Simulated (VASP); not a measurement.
A run of VASP 6.6.1:

File INCAR:

```
SYSTEM = CrAuS2
ALGO = Normal
EDIFF = 1E-6
ENCUT = 520
GGA = PE
ISIF = 2
ISMEAR = -1
ISPIN = 2
LASPH = .True.
LCHARG = .False.
LMAXMIX = 4
LORBIT = 11
LREAL = .False.
LWAVE = .False.
MAGMOM = 0 4.5 0 0
NELM = 120
PREC = Accurate
SIGMA = 0.05
```

The input KPOINTS:

```
k-points
0
Gamma
  9 9 9
  0 0 0
```

Contents of POSCAR:

```
CrAuS2
1.0
    1.7706208600      1.0222684302      7.1080330971
   -1.7706208600      1.0222684302      7.1080330971
    0.0000000000     -2.0445368603      7.1080330971
Au Cr S
1 1 2
Direct
    0.0000000000      0.0000000000      0.0000000000
    0.5000000000      0.5000000000      0.5000000000
    0.1076815400      0.1076815400      0.1076815400
    0.8923184600      0.8923184600      0.8923184600
```

Potentials or basis: VASP PAW PBE potentials, release 64 (Au, Cr_pv, S).

Command:

```console
$ cat potpaw_PBE.64/Au/POTCAR potpaw_PBE.64/Cr_pv/POTCAR potpaw_PBE.64/S/POTCAR > POTCAR
$ mpirun -np 1 vasp_std > vasp.out
```

Hardware: 1 thread of Intel(R) Xeon(R) Platinum 8488C (Sapphire Rapids), with other jobs on the host.

Q: How long does it take, and how much memory?

A: It took 11 min on 1 thread of Intel(R) Xeon(R) Platinum 8488C (Sapphire Rapids), with other jobs on the host, peak memory 0.69 GiB. Counts: scf iterations 15, k points 85.
